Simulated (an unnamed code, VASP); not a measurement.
## Si2Ni in two plane-wave programs

Wanted: the spread between two codes on one cell, functional and k mesh. The cell is taken from a series of runs on this material, whose earlier steps may have relaxed, scaled, displaced or heated it; both programs get it as it stands.

Method: plane waves, with VASP 6.6.1 beside it; PBEsol, in the unnamed code.

### Step 1. Set-up

It takes space group I4/mmm (No. 139, tetragonal). Conventional cell: a = 3.887 Å, b = 3.887 Å, c = 5.241 Å, α = 90.00°, β = 90.00°, γ = 90.00°. Nearest to Si lie 4 Ni at 2.34 Å and 2 Si at 2.62 Å. Nearest to Ni lie 8 Si at 2.34 Å. Farther neighbours are not listed.

As a file:

```xyz
3
Lattice="0.0000 2.7487 2.6205 2.7487 0.0000 2.6205 2.7487 2.7487 0.0000" Properties=species:S:1:pos:R:3 pbc="T T T"
Si    1.3743    1.3743    1.3102
Si    4.1230    4.1230    3.9307
Ni    0.0000    0.0000    0.0000
```

### Step 2. VASP: zone-centre phonons, PBEsol

Second derivatives magnify differences that forces hide, and they need a tight electronic threshold.

Lines of VASP's logs that name or quote its potential files are left out.

Input file INCAR:

```
SYSTEM = Si2Ni
PREC = Accurate
ENCUT = 600
EDIFF = 1E-08
NELM = 120
ISMEAR = 1
SIGMA = 0.2
LREAL = .FALSE.
ALGO = Normal
GGA = PS
NBANDS = 15
LASPH = .TRUE.
LORBIT = 11
LWAVE = .FALSE.
LCHARG = .FALSE.
ISIF = 2
IBRION = 8
GGA_COMPAT = .FALSE.
KPAR = 2
```

Input file POSCAR:

```
Si2Ni
1.0
    0.0000000000      2.7486895717      2.6204652507
    2.7486895717      0.0000000000      2.6204652507
    2.7486895717      2.7486895717      0.0000000000
Si Ni
2 1
Direct
    0.2500000000      0.2500000000      0.2500000000
    0.7500000000      0.7500000000      0.7500000000
    0.0000000000      0.0000000000      0.0000000000
```

Input file KPOINTS:

```
Automatic mesh
0
Gamma
16 16 16
0 0 0
```

PAW data sets: Si and Ni (PBE family, release 64).

On the command line:

```
> mpirun -np 2 vasp_std
```

Numbers of over 12 decimals in the logs are rounded to 6 here.

Log:

```text
[banner, memory and clock lines left out]
running    2 mpi-ranks, on    1 nodes
 distrk:  each k-point on    1 cores,    2 groups
 distr:  one band on    1 cores,    1 groups

 POSCAR found type information on POSCAR SiNi
 POSCAR found :  2 types and       3 ions
|                                                                             |
|               ----> ADVICE to this user running VASP <----                  |
|                                                                             |
|     You enforced a specific xc type in the INCAR file but a different       |
|     [... a line on the potential file left out ...]
|     I HOPE YOU KNOW WHAT YOU ARE DOING!                                     |
|                                                                             |

 LDA part: xc-table for (Slater+PW92), standard interpolation
 POSCAR, INCAR and KPOINTS ok, starting setup
 FFT: planning ... GRIDC
 FFT: planning ... GRID_SOFT
 FFT: planning ... GRID
 WAVECAR not read
 entering main loop
       N       E                     dE             d eps       ncg     rms          rms(c)
DAV:   1     0.708531510070E+02    0.70853E+02   -0.86344E+03 10486   0.138E+03
DAV:   2    -0.172161208244E+02   -0.88069E+02   -0.81195E+02 11303   0.241E+02
DAV:   3    -0.211677322948E+02   -0.39516E+01   -0.38625E+01 13564   0.551E+01
DAV:   4    -0.212368434575E+02   -0.69111E-01   -0.68929E-01 12566   0.676E+00
DAV:   5    -0.212385750534E+02   -0.17316E-02   -0.17313E-02 13802   0.116E+00    0.172E+01
DAV:   6    -0.263751571636E+02   -0.51366E+01   -0.48386E+01 11252   0.168E+02    0.260E+01
DAV:   7    -0.191342791337E+02    0.72409E+01   -0.14498E+01 13096   0.103E+02    0.413E+00
DAV:   8    -0.190179561096E+02    0.11632E+00   -0.20560E+00 15149   0.232E+01    0.266E+00
DAV:   9    -0.189716986625E+02    0.46257E-01   -0.28205E-01 13060   0.962E+00    0.688E-01
DAV:  10    -0.189690255002E+02    0.26732E-02   -0.10104E-02 15010   0.204E+00    0.313E-01
DAV:  11    -0.189688072457E+02    0.21825E-03   -0.11095E-03 16437   0.380E-01    0.556E-02
DAV:  12    -0.189688257565E+02   -0.18511E-04   -0.47020E-05 12798   0.779E-02    0.260E-02
DAV:  13    -0.189688205741E+02    0.51824E-05   -0.16667E-05 13913   0.102E-01    0.620E-03
DAV:  14    -0.189688205690E+02    0.51416E-08   -0.14597E-06 12164   0.988E-03    0.306E-03
DAV:  15    -0.189688205606E+02    0.83951E-08   -0.22268E-07 14521   0.110E-02    0.486E-04
DAV:  16    -0.189688206093E+02   -0.48652E-07   -0.30688E-08 10663   0.122E-03    0.242E-04
DAV:  17    -0.189688206144E+02   -0.51014E-08   -0.32056E-10  6950   0.299E-04
   1 F= -.18968821E+02 E0= -.18968724E+02  d E =-.290402E-03
 Linear response reoptimize wavefunctions to high precision
DAV:   1    -0.189688206195E+02   -0.51525E-08   -0.16860E-10  7468   0.262E-04
DAV:   2    -0.189688206195E+02    0.97771E-11   -0.10534E-10  6110   0.106E-04
 Linear response DOF=           4
 Linear response progress:
  Degree of freedom:   1/  4
       N       E                     dE             d eps       ncg     rms          rms(c)
RMM:   1    -0.201124602813E-01   -0.20112E-01    0.26966E-02 82790   0.120E+00
RMM:   2    -0.175069720955E-01    0.26055E-02   -0.12583E-03 49031   0.528E-01    0.881E-02
RMM:   3    -0.176555600408E-01   -0.14859E-03   -0.43664E-04 55488   0.148E-01    0.487E-02
RMM:   4    -0.177945125146E-01   -0.13895E-03   -0.56944E-05 52180   0.563E-02    0.770E-03
RMM:   5    -0.177838836397E-01    0.10629E-04   -0.38842E-06 57566   0.148E-02    0.468E-03
RMM:   6    -0.177688050104E-01    0.15079E-04   -0.70867E-07 58181   0.561E-03    0.750E-04
RMM:   7    -0.177719074107E-01   -0.31024E-05   -0.11048E-08 53473   0.238E-03    0.720E-04
RMM:   8    -0.177731679432E-01   -0.12605E-05   -0.60763E-09 53276   0.124E-03    0.353E-04
RMM:   9    -0.177719560997E-01    0.12118E-05   -0.56458E-09 57632   0.414E-04    0.410E-05
RMM:  10    -0.177719607769E-01   -0.46772E-08    0.48437E-10 59812   0.110E-04    0.154E-05
 first order change of Fermi-energy  -0.49456E-04
 force on displaced ion       1 direction 1 :  -7.277  -0.000  -0.000
 Linear response progress:
  Degree of freedom:   2/  4
       N       E                     dE             d eps       ncg     rms          rms(c)
RMM:   1    -0.198952550947E-01   -0.19895E-01    0.37490E-02 46845   0.120E+00
RMM:   2    -0.177135397793E-01    0.21817E-02   -0.11066E-03 27623   0.514E-01    0.962E-02
RMM:   3    -0.178704780015E-01   -0.15694E-03   -0.41630E-04 31089   0.144E-01    0.518E-02
RMM:   4    -0.180190636661E-01   -0.14859E-03   -0.61717E-05 29964   0.557E-02    0.851E-03
RMM:   5    -0.180084674943E-01    0.10596E-04   -0.38385E-06 32343   0.146E-02    0.466E-03
RMM:   6    -0.179993225880E-01    0.91449E-05   -0.52885E-07 30035   0.704E-03    0.238E-03
RMM:   7    -0.179997916612E-01   -0.46907E-06   -0.13722E-07 27839   0.455E-03    0.632E-04
RMM:   8    -0.180020767653E-01   -0.22851E-05   -0.33859E-08 32850   0.113E-03    0.356E-04
RMM:   9    -0.180015929959E-01    0.48377E-06   -0.30533E-09 33023   0.364E-04    0.838E-05
RMM:  10    -0.180014514569E-01    0.14154E-06   -0.66465E-10 33777   0.132E-04    0.304E-05
RMM:  11    -0.180013658378E-01    0.85619E-07    0.48523E-10 30877   0.628E-05    0.596E-06
RMM:  12    -0.180013728224E-01   -0.69846E-08    0.79804E-10 34021   0.205E-05    0.230E-06
 first order change of Fermi-energy  -0.36654E-04
 force on displaced ion       1 direction 3 :  -0.000  -0.000  -9.154
 Linear response progress:
  Degree of freedom:   3/  4
       N       E                     dE             d eps       ncg     rms          rms(c)
RMM:   1    -0.192315264830E+00   -0.19232E+00   -0.11307E-01 29282   0.255E+00
RMM:   2    -0.188043129317E+00    0.42721E-02   -0.24653E-03 26529   0.617E-01    0.201E-01
RMM:   3    -0.187874356473E+00    0.16877E-03   -0.32843E-04 29516   0.137E-01    0.119E-01
RMM:   4    -0.188460721219E+00   -0.58636E-03   -0.36823E-04 30980   0.134E-01    0.768E-03
RMM:   5    -0.188421377551E+00    0.39344E-04   -0.63419E-06 31911   0.249E-02    0.434E-03
RMM:   6    -0.188409299297E+00    0.12078E-04   -0.58078E-07 32273   0.598E-03    0.139E-03
RMM:   7    -0.188404444137E+00    0.48552E-05   -0.49579E-08 28888   0.273E-03    0.738E-04
RMM:   8    -0.188398523407E+00    0.59207E-05   -0.13599E-08 32544   0.110E-03    0.230E-04
RMM:   9    -0.188396628123E+00    0.18953E-05   -0.14007E-09 31939   0.273E-04    0.407E-05
RMM:  10    -0.188396208167E+00    0.41996E-06   -0.36130E-10 32400   0.107E-04    0.187E-05
RMM:  11    -0.188396206763E+00    0.14037E-08   -0.67298E-10 33714   0.405E-05    0.415E-06
 first order change of Fermi-energy  -0.28732E-04
 force on displaced ion       3 direction 1 :  -9.849   0.000   0.000
 Linear response progress:
  Degree of freedom:   4/  4
       N       E                     dE             d eps       ncg     rms          rms(c)
RMM:   1    -0.191304083082E+00   -0.19130E+00   -0.10943E-01 16524   0.253E+00
RMM:   2    -0.187745359382E+00    0.35587E-02   -0.23433E-03 14877   0.604E-01    0.200E-01
RMM:   3    -0.187590062142E+00    0.15530E-03   -0.31614E-04 16497   0.135E-01    0.118E-01
RMM:   4    -0.188209908660E+00   -0.61985E-03   -0.36402E-04 17275   0.134E-01    0.754E-03
RMM:   5    -0.188168817598E+00    0.41091E-04   -0.64177E-06 17855   0.255E-02    0.571E-03
RMM:   6    -0.188161078533E+00    0.77391E-05   -0.69157E-07 15694   0.958E-03    0.367E-03
RMM:   7    -0.188141548258E+00    0.19530E-04   -0.28378E-07 18127   0.469E-03    0.533E-04
RMM:   8    -0.188137690947E+00    0.38573E-05   -0.10964E-08 18460   0.962E-04    0.253E-04
RMM:   9    -0.188134892401E+00    0.27985E-05   -0.82456E-10 17611   0.275E-04    0.375E-05
RMM:  10    -0.188134568323E+00    0.32408E-06   -0.45228E-10 19036   0.813E-05    0.115E-05
RMM:  11    -0.188134540355E+00    0.27967E-07   -0.42175E-11 18663   0.310E-05    0.403E-06
RMM:  12    -0.188134508664E+00    0.31692E-07    0.13532E-11 18969   0.115E-05    0.124E-06
RMM:  13    -0.188134510311E+00   -0.16471E-08   -0.36357E-10 18387   0.565E-06    0.288E-07
 first order change of Fermi-energy  -0.69368E-03
 force on displaced ion       3 direction 3 :   0.000   0.000  -9.454
 Linear response finished
```

From OUTCAR (step 2):

```text
ion  position               nearest neighbor table
   1  0.250  0.250  0.250-   3 2.34   3 2.34   3 2.34   3 2.34   2 2.62   2 2.62   2 2.75   2 2.75
                             2 2.75   2 2.75
   2  0.750  0.750  0.750-   3 2.34   3 2.34   3 2.34   3 2.34   1 2.62   1 2.62   1 2.75   1 2.75
                             1 2.75   1 2.75
   3  0.000  0.000  0.000-   2 2.34   2 2.34   1 2.34   1 2.34   2 2.34   1 2.34   2 2.34   1 2.34

  LATTYP: Found a body centered tetragonal cell.
 ALAT       =     3.8872340711
 C/A-ratio  =     1.3482415531

 Subroutine GETGRP returns: Found 16 space group operations
 (whereof 16 operations were pure point group operations)

The static configuration has the point symmetry D_4h.

 Found    349 irreducible k-points:

   k-points           NKPTS =    349   k-points in BZ     NKDIM =    349   number of bands    NBANDS=     15

   dimension x,y,z NGX =    30 NGY =   30 NGZ =   32
   dimension x,y,z NGXF=    60 NGYF=   60 NGZF=   64

   ENCUT  =  600.0 eV  44.10 Ry    6.64 a.u.   7.58  7.58  7.76*2*pi/ulx,y,z

   NELECT =      18.0000    total number of electrons

 k-points in reciprocal lattice and weights: Automatic mesh
   0.00000000  0.00000000  0.00000000       0.000
   0.06250000  0.00000000  0.00000000       0.002
   0.12500000  0.00000000  0.00000000       0.002
   0.18750000  0.00000000  0.00000000       0.002
   0.25000000  0.00000000  0.00000000       0.002
   0.31250000  0.00000000  0.00000000       0.002
   0.37500000  0.00000000  0.00000000       0.002
   0.43750000  0.00000000  0.00000000       0.002
   0.50000000  0.00000000  0.00000000       0.001
[...]
-0.31250000  0.18750000  0.50000000       0.001
  -0.25000000  0.25000000  0.50000000       0.000

 average (electrostatic) potential at core
       1 -79.6837       2 -79.6837       3 -82.1568

  Total       -0.6375141     -0.6375141      0.0273142      0.0000000      0.0000000      0.0000000
  in kB      -25.7953004    -25.7953004      1.1051952      0.0000000      0.0000000      0.0000000
  external PRESSURE =     -16.8284685 kB  Pullay stress =       0.0000000 kB

  energy-cutoff  :      600.00
  volume of cell :       39.60
      direct lattice vectors                 reciprocal lattice vectors
     0.000000000  2.748689572  2.620465251    -0.181904863  0.181904863  0.190805812
     2.748689572  0.000000000  2.620465251     0.181904863 -0.181904863  0.190805812
     2.748689572  2.748689572  0.000000000     0.181904863  0.181904863 -0.190805812

 POSITION                                       TOTAL-FORCE (eV/Angst)
 -----------------------------------------------------------------------------------
      1.37434      1.37434      1.31023         0.000000      0.000000     -0.000000
      4.12303      4.12303      3.93070        -0.000000     -0.000000      0.000000
      0.00000      0.00000      0.00000        -0.000000      0.000000      0.000000
 -----------------------------------------------------------------------------------
    total drift:                                0.000000     -0.000000     -0.000000

 Eigenvectors and eigenvalues of the dynamical matrix
 ----------------------------------------------------

   1 f  =   10.872064 THz    68.311194 2PiTHz  362.653027 cm-1    44.963225 meV
             X         Y         Z           dx          dy          dz
      1.374345  1.374345  1.310233    -0.000000    0.000000   -0.707107
      4.123034  4.123034  3.930698     0.000000    0.000000    0.707107
      0.000000  0.000000  0.000000    -0.000000   -0.000000    0.000000

   2 f  =    9.158417 THz    57.544028 2PiTHz  305.491892 cm-1    37.876150 meV
             X         Y         Z           dx          dy          dz
      1.374345  1.374345  1.310233     0.481742    0.153066    0.000000
      4.123034  4.123034  3.930698     0.481742    0.153066    0.000000
      0.000000  0.000000  0.000000    -0.666446   -0.211753   -0.000000

   3 f  =    9.158417 THz    57.544028 2PiTHz  305.491892 cm-1    37.876150 meV
             X         Y         Z           dx          dy          dz
      1.374345  1.374345  1.310233     0.153066   -0.481742   -0.000000
      4.123034  4.123034  3.930698     0.153066   -0.481742   -0.000000
      0.000000  0.000000  0.000000    -0.211753    0.666446    0.000000

   4 f  =    9.153313 THz    57.511962 2PiTHz  305.321659 cm-1    37.855044 meV
             X         Y         Z           dx          dy          dz
      1.374345  1.374345  1.310233    -0.706397   -0.031681    0.000000
      4.123034  4.123034  3.930698     0.706397    0.031681   -0.000000
      0.000000  0.000000  0.000000     0.000000    0.000000    0.000000

   5 f  =    9.153313 THz    57.511962 2PiTHz  305.321659 cm-1    37.855044 meV
             X         Y         Z           dx          dy          dz
      1.374345  1.374345  1.310233    -0.031681    0.706397   -0.000000
      4.123034  4.123034  3.930698     0.031681   -0.706397    0.000000
      0.000000  0.000000  0.000000    -0.000000   -0.000000    0.000000

   6 f  =    8.971784 THz    56.371380 2PiTHz  299.266492 cm-1    37.104299 meV
             X         Y         Z           dx          dy          dz
      1.374345  1.374345  1.310233    -0.000000    0.000000   -0.505427
      4.123034  4.123034  3.930698    -0.000000    0.000000   -0.505427
      0.000000  0.000000  0.000000     0.000000   -0.000000    0.699348

   7 f/i=    0.000366 THz     0.002298 2PiTHz    0.012198 cm-1     0.001512 meV
             X         Y         Z           dx          dy          dz
      1.374345  1.374345  1.310233    -0.493199    0.035357   -0.000000
      4.123034  4.123034  3.930698    -0.493199    0.035357   -0.000000
      0.000000  0.000000  0.000000    -0.713020    0.051116   -0.000000

   8 f/i=    0.000366 THz     0.002298 2PiTHz    0.012198 cm-1     0.001512 meV
             X         Y         Z           dx          dy          dz
      1.374345  1.374345  1.310233    -0.035357   -0.493199    0.000000
      4.123034  4.123034  3.930698    -0.035357   -0.493199    0.000000
      0.000000  0.000000  0.000000    -0.051116   -0.713020    0.000000

   9 f/i=    0.000516 THz     0.003240 2PiTHz    0.017203 cm-1     0.002133 meV
             X         Y         Z           dx          dy          dz
      1.374345  1.374345  1.310233     0.000000    0.000000    0.494514
      4.123034  4.123034  3.930698     0.000000    0.000000    0.494514
      0.000000  0.000000  0.000000     0.000000    0.000000    0.714781

 ELASTIC MODULI CONTR FROM IONIC RELAXATION (kBar)
 Direction    XX          YY          ZZ          XY          YZ          ZX
 --------------------------------------------------------------------------------
 XX           0.0000      0.0000      0.0000      0.0000      0.0000      0.0000
 YY           0.0000      0.0000      0.0000      0.0000      0.0000      0.0000
 ZZ           0.0000      0.0000      0.0000      0.0000      0.0000      0.0000
 XY           0.0000      0.0000      0.0000   -354.8501     -0.0000     -0.0000
 YZ           0.0000      0.0000      0.0000     -0.0000   -350.6684     -0.0000
 ZX           0.0000      0.0000      0.0000     -0.0000     -0.0000   -348.1913
 --------------------------------------------------------------------------------
```

This run has no spin polarisation, so a moment on Ni, if there is one, isn't seen.

(Continued in part 2 of 2.)

[Lines on the potential files, build, host, timing and source positions are cut from VASP's logs without a mark.]

[Logs are printed without paths, hosts, clocks, repeated set-up lines and the standing remarks that a program may print on its own settings, such as how far it seeks lower states.]

[Hosts, paths, dates, database ids (printed as entryN), source tags and the programs' standing remarks are cut or masked in the printed files.]

[VASP runs that did not converge can be left out without a line of their own.]
